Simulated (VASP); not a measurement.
# Cu3Au (Auricupride): how cutoff and mesh change the relaxed cell

How far does the relaxed cell of Cu3Au (Auricupride) depend on cutoff and k mesh? The starting structure is a measured crystal structure from the Crystallography Open Database. The first relaxation on each setting starts from this cell expanded by 3 % in volume.

Method: Kohn-Sham DFT with plane waves and PAW; PBEsol, in VASP 6.6.1.

### 1. Starting point

The structure is cubic, space group Pm-3m (No. 221). The conventional cell has a = 3.740 Å, b = 3.740 Å, c = 3.740 Å, α = 90.00°, β = 90.00°, γ = 90.00°. Au has 12 Cu at 2.64 Å nearest. Nearest to Cu lie 8 Cu at 2.64 Å and 4 Au at 2.64 Å. Farther neighbours are not listed.

### 2. Reference relaxation

This run starts from the cell of an earlier relaxation, which isn't shown; the restart sets up the plane waves anew.

INCAR reads:

```
SYSTEM = Cu3Au
PREC = Accurate
ENCUT = 450
EDIFF = 1E-06
NELM = 100
ISMEAR = 1
SIGMA = 0.15
LREAL = .FALSE.
ALGO = Normal
GGA = PS
NBANDS = 28
LASPH = .TRUE.
LORBIT = 11
LWAVE = .FALSE.
LCHARG = .FALSE.
KPAR = 8
IBRION = 2
NSW = 50
ISIF = 3
EDIFFG = -0.006
```

POSCAR reads:

```
Cu3Au
1.0
    3.7120171712      0.0000000000      0.0000000000
    0.0000000000      3.7120171712      0.0000000000
    0.0000000000      0.0000000000      3.7120171712
Au Cu
1 3
Direct
    0.0000000000      0.0000000000      0.0000000000
    0.5000000000      0.5000000000      0.0000000000
    0.5000000000      0.0000000000      0.5000000000
    0.0000000000      0.5000000000      0.5000000000
```

KPOINTS reads:

```
Automatic mesh
0
Gamma
10 10 10
0 0 0
```

PAW data sets: Au and Cu (PBE family, release 64).

The run is started by

```sh
$ mpirun -np 8 vasp_std
```

The log of the run:

```text
[banner, memory and clock lines left out]
running    8 mpi-ranks, on    1 nodes
 distrk:  each k-point on    1 cores,    8 groups
 distr:  one band on    1 cores,    1 groups

 POSCAR found type information on POSCAR AuCu
 POSCAR found :  2 types and       4 ions
|                                                                             |
|           W    W    AA    RRRRR   N    N  II  N    N   GGGG   !!!           |
|           W    W   A  A   R    R  NN   N  II  NN   N  G    G  !!!           |
|           W    W  A    A  R    R  N N  N  II  N N  N  G       !!!           |
|           W WW W  AAAAAA  RRRRR   N  N N  II  N  N N  G  GGG   !            |
|           WW  WW  A    A  R   R   N   NN  II  N   NN  G    G                |
|           W    W  A    A  R    R  N    N  II  N    N   GGGG   !!!           |
|                                                                             |
|     For optimal performance we recommend to set                             |
|       NCORE = 2 up to number-of-cores-per-socket                            |
|     NCORE specifies how many cores store one orbital (NPAR=cpu/NCORE).      |
|     This setting can greatly improve the performance of VASP for DFT.       |
|     The default, NCORE=1 might be grossly inefficient on modern             |
|     multi-core architectures or massively parallel machines. Do your        |
|     Unfortunately you need to use the default for GW and RPA                |
|     calculations (for HF NCORE is supported but not extensively tested      |
|     yet).                                                                   |
|                                                                             |

|                                                                             |
|               ----> ADVICE to this user running VASP <----                  |
|                                                                             |
|     You enforced a specific xc type in the INCAR file but a different       |
|     [... a line on the potential file left out ...]
|     I HOPE YOU KNOW WHAT YOU ARE DOING!                                     |
|                                                                             |

 LDA part: xc-table for (Slater+PW92), standard interpolation
 POSCAR, INCAR and KPOINTS ok, starting setup
 FFT: planning ... GRIDC
 FFT: planning ... GRID_SOFT
 FFT: planning ... GRID
 WAVECAR not read
 entering main loop
       N       E                     dE             d eps       ncg     rms          rms(c)
DAV:   1     0.342592870122E+03    0.34259E+03   -0.18606E+04  3280   0.228E+03
DAV:   2     0.105658244324E+02   -0.33203E+03   -0.31757E+03  3172   0.407E+02
DAV:   3    -0.195385404963E+02   -0.30104E+02   -0.28445E+02  3420   0.161E+02
DAV:   4    -0.203079736688E+02   -0.76943E+00   -0.76636E+00  4184   0.309E+01
DAV:   5    -0.203184176347E+02   -0.10444E-01   -0.10443E-01  4544   0.283E+00    0.175E+01
DAV:   6    -0.184566096120E+02    0.18618E+01   -0.27894E+01  3540   0.122E+02    0.802E+00
DAV:   7    -0.170929165360E+02    0.13637E+01   -0.75787E+00  3672   0.902E+01    0.512E+00
DAV:   8    -0.170714208034E+02    0.21496E-01   -0.48610E-01  4616   0.827E+00    0.344E+00
DAV:   9    -0.170757234250E+02   -0.43026E-02   -0.26046E-01  4892   0.123E+01    0.236E+00
DAV:  10    -0.170405563554E+02    0.35167E-01   -0.12944E-01  4868   0.945E+00    0.162E-01
DAV:  11    -0.170414079786E+02   -0.85162E-03   -0.11986E-02  4552   0.121E+00    0.189E-01
DAV:  12    -0.170413358918E+02    0.72087E-04   -0.18903E-04  3836   0.153E-01    0.102E-01
DAV:  13    -0.170412958932E+02    0.39999E-04   -0.13528E-04  4860   0.147E-01    0.863E-03
DAV:  14    -0.170412962183E+02   -0.32507E-06   -0.16572E-05  3728   0.501E-02    0.867E-03
DAV:  15    -0.170412962026E+02    0.15638E-07   -0.23237E-07  1824   0.702E-03
   1 F= -.17041296E+02 E0= -.17040045E+02  d E =-.170413E+02
 curvature:   0.00 expect dE= 0.000E+00 dE for cont linesearch  0.000E+00
 trial: gam= 0.00000 g(F)=  0.000E+00 g(S)=  0.151E-04 ort = 0.000E+00 (trialstep = 0.100E+01)
 search vector abs. value=  0.151E-04
 reached required accuracy - stopping structural energy minimisation
```

Wall time 5.8 s (8 MPI ranks of Intel Xeon 6975P-C (Granite Rapids), shared host); peak memory 1.6 GiB; 42 s of CPU time.

The logs omit lines about the potential files and the build; timing stands in the text.

Parts of OUTCAR (step 2):

```text
ion  position               nearest neighbor table
   1  0.000  0.000  0.000-   2 2.62   3 2.62   4 2.62   3 2.62   4 2.62   2 2.62   4 2.62   4 2.62
                             2 2.62   3 2.62   3 2.62   2 2.62
   2  0.500  0.500  0.000-   1 2.62   3 2.62   4 2.62   3 2.62   4 2.62   1 2.62   3 2.62   3 2.62
                             1 2.62   4 2.62   4 2.62   1 2.62
   3  0.500  0.000  0.500-   1 2.62   2 2.62   4 2.62   1 2.62   2 2.62   2 2.62   4 2.62   2 2.62
                             1 2.62   4 2.62   1 2.62   4 2.62
   4  0.000  0.500  0.500-   1 2.62   2 2.62   3 2.62   1 2.62   2 2.62   1 2.62   3 2.62   1 2.62
                             2 2.62   3 2.62   2 2.62   3 2.62

  LATTYP: Found a simple cubic cell.
 ALAT       =     3.7120171712

 Subroutine GETGRP returns: Found 48 space group operations
 (whereof 48 operations were pure point group operations)

The static configuration has the point symmetry O_h .

 Found     56 irreducible k-points:

   k-points           NKPTS =     56   k-points in BZ     NKDIM =     56   number of bands    NBANDS=     28

   dimension x,y,z NGX =    28 NGY =   28 NGZ =   28
   dimension x,y,z NGXF=    56 NGYF=   56 NGZF=   56

   ENCUT  =  450.0 eV  33.07 Ry    5.75 a.u.   6.42  6.42  6.42*2*pi/ulx,y,z

   NELECT =      44.0000    total number of electrons

 k-points in reciprocal lattice and weights: Automatic mesh
   0.00000000  0.00000000  0.00000000       0.001
   0.10000000  0.00000000  0.00000000       0.006
   0.20000000  0.00000000  0.00000000       0.006
   0.30000000  0.00000000  0.00000000       0.006
   0.40000000  0.00000000  0.00000000       0.006
   0.50000000  0.00000000  0.00000000       0.003
   0.10000000  0.10000000  0.00000000       0.012
   0.20000000  0.10000000  0.00000000       0.024
   0.30000000  0.10000000  0.00000000       0.024
[...]
0.50000000  0.50000000  0.40000000       0.006
   0.50000000  0.50000000  0.50000000       0.001

 average (electrostatic) potential at core
       1 -65.5442       2 -62.4368       3 -62.4368       4 -62.4368

 E-fermi :   8.4543

 k-point     1 :       0.0000    0.0000    0.0000
  band No.  band energies     occupation
    ...
     17       6.9274      2.00000
     18       6.9274      2.00000
     19       7.0907      2.00000
     20       7.0907      2.00000
     21       7.0907      2.00000
     22       9.6660     -0.00000
     23       9.6660     -0.00000
     24       9.6660     -0.00000
     25      14.6316      0.00000
     26      16.2495      0.00000
    ...

 k-point     2 :       0.1000    0.0000    0.0000
  band No.  band energies     occupation
    ...
     17       6.8014      2.00000
     18       6.9276      2.00000
     19       6.9467      2.00000
     20       6.9467      2.00000
     21       7.0904      2.00000
     22       8.9823     -0.00001
     23      10.0585     -0.00000
     24      10.0585     -0.00000
     25      14.9407      0.00000
     26      16.2021      0.00000
    ...

 k-point     3 :       0.2000    0.0000    0.0000
  band No.  band energies     occupation
    ...
     18       6.7656      2.00000
     19       6.7656      2.00000
     20       6.9278      2.00000
     21       7.0898      2.00000
     22       7.6342      2.00000
     23      10.9576     -0.00000
     24      10.9576     -0.00000
     25      15.2543      0.00000
     26      16.0699      0.00000
     27      18.4994      0.00000
    ...

  Total       -0.0204303     -0.0204303     -0.0204303      0.0000000      0.0000000      0.0000000
  in kB       -0.6399635     -0.6399635     -0.6399635      0.0000000      0.0000000      0.0000000
  external PRESSURE =      -0.6399635 kB  Pullay stress =       0.0000000 kB

  energy-cutoff  :      450.00
  volume of cell :       51.15
      direct lattice vectors                 reciprocal lattice vectors
     3.712017171  0.000000000  0.000000000     0.269395306  0.000000000  0.000000000
     0.000000000  3.712017171  0.000000000     0.000000000  0.269395306  0.000000000
     0.000000000  0.000000000  3.712017171     0.000000000  0.000000000  0.269395306

 POSITION                                       TOTAL-FORCE (eV/Angst)
 -----------------------------------------------------------------------------------
      0.00000      0.00000      0.00000         0.000000      0.000000      0.000000
      1.85601      1.85601      0.00000         0.000000      0.000000      0.000000
      1.85601      0.00000      1.85601         0.000000      0.000000      0.000000
      0.00000      1.85601      1.85601         0.000000      0.000000      0.000000
 -----------------------------------------------------------------------------------
    total drift:                                0.000000      0.000000      0.000000

  FREE ENERGIE OF THE ION-ELECTRON SYSTEM (eV)
  ---------------------------------------------------
  free  energy   TOTEN  =       -17.0412962026 eV

  energy  without entropy=      -17.0375438539  energy(sigma->0) =      -17.04004542

 reached required accuracy - stopping structural energy minimisation

 total charge
# of ion       s       p       d       tot
------------------------------------------
    1        0.656   0.506   8.656   9.817
    2        0.424   0.374   9.195   9.993
    3        0.424   0.374   9.195   9.993
    4        0.424   0.374   9.195   9.993
--------------------------------------------------
tot          1.928   1.628  36.240  39.797

[... 3 further parts left out ...]
```

The PAW data sets were made with PBE, which is usual practice but a small mismatch for other functionals. The run keeps the 48 symmetry operations of its start, so it cannot find a distortion of lower symmetry.

The reference relaxation ends at 12.787 Å³ an atom.

### 3. Relaxation with a cutoff of 300 eV

Against step 2 the input has ENCUT = 300. This run starts from the cell of an earlier relaxation, which isn't shown; the restart sets up the plane waves anew.

INCAR, as its differences from that of step 2:

```diff
@@ -2,3 +2,3 @@
 PREC = Accurate
-ENCUT = 450
+ENCUT = 300
 EDIFF = 1E-06
```

POSCAR reads:

```
Cu3Au
1.0
    3.7072953711      0.0000000000      0.0000000000
    0.0000000000      3.7072953711      0.0000000000
    0.0000000000      0.0000000000      3.7072953711
Au Cu
1 3
Direct
    0.0000000000      0.0000000000      0.0000000000
    0.5000000000      0.5000000000      0.0000000000
    0.5000000000      0.0000000000      0.5000000000
    0.0000000000      0.5000000000      0.5000000000
```

KPOINTS is that of step 2.

The run is started by

```sh
$ mpirun -np 8 vasp_std
```

The log of the run:

```text
[banner, memory and clock lines left out]
running    8 mpi-ranks, on    1 nodes
[...]
[... a notice as in an earlier step ...]

 [... a notice as in an earlier step ...]

 LDA part: xc-table for (Slater+PW92), standard interpolation
 POSCAR, INCAR and KPOINTS ok, starting setup
[...]
entering main loop
       N       E                     dE             d eps       ncg     rms          rms(c)
DAV:   1     0.290390435023E+03    0.29039E+03   -0.14179E+04  3312   0.165E+03
DAV:   2     0.123766658891E+01   -0.28915E+03   -0.27704E+03  3172   0.348E+02
DAV:   3    -0.198671253282E+02   -0.21105E+02   -0.20226E+02  3456   0.130E+02
DAV:   4    -0.203154778854E+02   -0.44835E+00   -0.44754E+00  3828   0.221E+01
[...]
DAV:  13    -0.170514513936E+02    0.27693E-04   -0.98503E-05  4880   0.126E-01    0.765E-03
DAV:  14    -0.170514514757E+02   -0.82134E-07   -0.12062E-05  3636   0.425E-02    0.633E-03
DAV:  15    -0.170514514877E+02   -0.11999E-07   -0.17752E-07  1824   0.520E-03
[...]
DAV:   9    -0.170508764289E+02   -0.20646E-07   -0.15989E-07  1684   0.523E-03
   2 F= -.17050876E+02 E0= -.17049798E+02  d E =0.575059E-03
 trial-energy change:    0.000575  1 .order    0.000716   -0.005054    0.006486
 step:   0.4562(harm=  0.4379)  dis= 0.00000  next Energy=   -17.052618 (dE=-0.117E-02)
[...]
N       E                     dE             d eps       ncg     rms          rms(c)
DAV:   1    -0.170968029156E+02   -0.45927E-01   -0.65234E-01  3532   0.140E+01    0.167E+00
DAV:   2    -0.170678702414E+02    0.28933E-01   -0.30419E-01  3412   0.127E+01    0.752E-01
DAV:   3    -0.170542311507E+02    0.13639E-01   -0.71159E-02  3556   0.727E+00    0.386E-01
DAV:   4    -0.170531572206E+02    0.10739E-02   -0.25736E-03  4776   0.101E+00    0.250E-01
DAV:   5    -0.170526856192E+02    0.47160E-03   -0.79783E-04  5000   0.669E-01    0.569E-02
DAV:   6    -0.170526509611E+02    0.34658E-04   -0.13971E-04  4624   0.162E-01    0.203E-02
DAV:   7    -0.170526498215E+02    0.11396E-05   -0.25045E-05  4824   0.722E-02    0.622E-03
DAV:   8    -0.170526499370E+02   -0.11553E-06   -0.30503E-06  2260   0.206E-02
   3 F= -.17052650E+02 E0= -.17051497E+02  d E =-.119845E-02
[...]
reached required accuracy - stopping structural energy minimisation
```

The job ended after 7 s (8 MPI ranks; peak memory 1.4 GiB; 52 s of CPU time).

Parts of OUTCAR (step 3):

```text
  Total        0.0024130      0.0024130      0.0024130     -0.0000000      0.0000000      0.0000000
  in kB        0.0763457      0.0763457      0.0763457     -0.0000000      0.0000000      0.0000000
  external PRESSURE =       0.0763457 kB  Pullay stress =       0.0000000 kB

 POSITION                                       TOTAL-FORCE (eV/Angst)
 -----------------------------------------------------------------------------------
      0.00000      0.00000      0.00000         0.000000     -0.000000      0.000000
      1.84984      1.84984      0.00000         0.000000     -0.000000      0.000000
      1.84984      0.00000      1.84984         0.000000      0.000000      0.000000
     -0.00000      1.84984      1.84984        -0.000000      0.000000      0.000000
 -----------------------------------------------------------------------------------
    total drift:                                0.000000     -0.000000     -0.000000

  FREE ENERGIE OF THE ION-ELECTRON SYSTEM (eV)
  ---------------------------------------------------
  free  energy   TOTEN  =       -17.0526499370 eV

  energy  without entropy=      -17.0491910833  energy(sigma->0) =      -17.05149699

[... 2 parts as in an earlier step ...]

[... 2 further parts left out ...]
[key lines of the parts left out:]
E-fermi :   8.5983
```

With a cutoff of 300 eV the cell ends at 12.660 Å³ an atom, -0.99 % from the reference.

### 4. Relaxation with a 5×5×5 mesh

Against step 2 the input has a 5×5×5 mesh. This run starts from the cell of an earlier relaxation, which isn't shown; the restart sets up the plane waves anew.

INCAR, as its differences from that of step 3:

```diff
@@ -2,3 +2,3 @@
 PREC = Accurate
-ENCUT = 300
+ENCUT = 450
 EDIFF = 1E-06
```

POSCAR reads:

```
Cu3Au
1.0
    3.7108379738      0.0000000000      0.0000000000
    0.0000000000      3.7108379738      0.0000000000
    0.0000000000      0.0000000000      3.7108379738
Au Cu
1 3
Direct
    0.0000000000      0.0000000000      0.0000000000
    0.5000000000      0.5000000000      0.0000000000
    0.5000000000      0.0000000000      0.5000000000
    0.0000000000      0.5000000000      0.5000000000
```

KPOINTS reads:

```
Automatic mesh
0
Gamma
5 5 5
0 0 0
```

The run is started by

```sh
$ mpirun -np 8 vasp_std
```

The log of the run:

```text
[... set-up lines as in an earlier step ...]
 entering main loop
       N       E                     dE             d eps       ncg     rms          rms(c)
DAV:   1     0.346808589634E+03    0.34681E+03   -0.18851E+04   592   0.235E+03
DAV:   2     0.106055764192E+02   -0.33620E+03   -0.32201E+03   564   0.409E+02
DAV:   3    -0.195693190633E+02   -0.30175E+02   -0.28883E+02   612   0.163E+02
DAV:   4    -0.202433928474E+02   -0.67407E+00   -0.67245E+00   764   0.289E+01
[...]
DAV:  13    -0.169260495925E+02    0.32513E-04   -0.14467E-04   888   0.185E-01    0.130E-02
DAV:  14    -0.169260491531E+02    0.43939E-06   -0.14793E-05   796   0.542E-02    0.312E-03
DAV:  15    -0.169260490308E+02    0.12234E-06   -0.24772E-07   340   0.732E-03
   1 F= -.16926049E+02 E0= -.16922184E+02  d E =-.169260E+02
[...]
reached required accuracy - stopping structural energy minimisation
```

It took 3.6 s on 8 MPI ranks; peak memory 1.2 GiB.

From OUTCAR (step 4):

```text
  Total       -0.0112425     -0.0112425     -0.0112425     -0.0000000      0.0000000     -0.0000000
  in kB       -0.3524983     -0.3524983     -0.3524983     -0.0000000      0.0000000     -0.0000000
  external PRESSURE =      -0.3524983 kB  Pullay stress =       0.0000000 kB

 POSITION                                       TOTAL-FORCE (eV/Angst)
 -----------------------------------------------------------------------------------
      0.00000      0.00000      0.00000         0.000000      0.000000      0.000000
      1.85542      1.85542      0.00000         0.000000      0.000000      0.000000
      1.85542      0.00000      1.85542         0.000000      0.000000      0.000000
      0.00000      1.85542      1.85542         0.000000      0.000000      0.000000
 -----------------------------------------------------------------------------------
    total drift:                                0.000000      0.000000      0.000000

  FREE ENERGIE OF THE ION-ELECTRON SYSTEM (eV)
  ---------------------------------------------------
  free  energy   TOTEN  =       -16.9260490308 eV

  energy  without entropy=      -16.9144538500  energy(sigma->0) =      -16.92218397

[... 1 part as in an earlier step ...]

[... 3 further parts left out ...]
[key lines of the parts left out:]
E-fermi :   8.4178
```

With a 5×5×5 mesh the cell ends at 12.775 Å³ an atom, -0.10 % from the reference.

(Continued in part 2 of 2.)

[Lines on the potential files, build, host, timing and source positions are cut from VASP's logs without a mark.]

[Logs are printed without paths, hosts, clocks, repeated set-up lines and the standing remarks that a program may print on its own settings, such as how far it seeks lower states.]

[Hosts, paths, dates, database ids (printed as entryN), source tags and the programs' standing remarks are cut or masked in the printed files.]
